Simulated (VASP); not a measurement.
These are PBEsol GGA, VASP's PBE PAW potentials (set 64) (plane waves; VASP 6.6.1) values and carry that method's errors. For the first row: Numerical set-up: 520 eV cut-off, 10×10×10 Γ-centred mesh, Gaussian smearing of 0.050 eV, potentials B P.

```
system            energy (eV/atom)
----------------  ----------------
BP (zinc blende)           -6.8368
B atom                     -0.3717
P atom                     -1.8565
```

Atoms are spin-polarised in a large box without symmetry, with the spin fixed by Hund's rule, and may not be in the lowest state of each functional; no zero-point energy is added.

Question: What is the cohesive energy per atom of BP?

Answer: The references average (1×(-0.3717) + 1×(-1.8565))/2 = -1.1141 eV, so the cohesive energy is -1.1141 − (-6.8368) = 5.723 eV/atom. Measured: 5.140 eV/atom at 0 K (as given by Daniel Mejia-Rodriguez et al., Physical Review B (2018), arXiv:1807.09216; static lattice: zero-point vibration energy added).
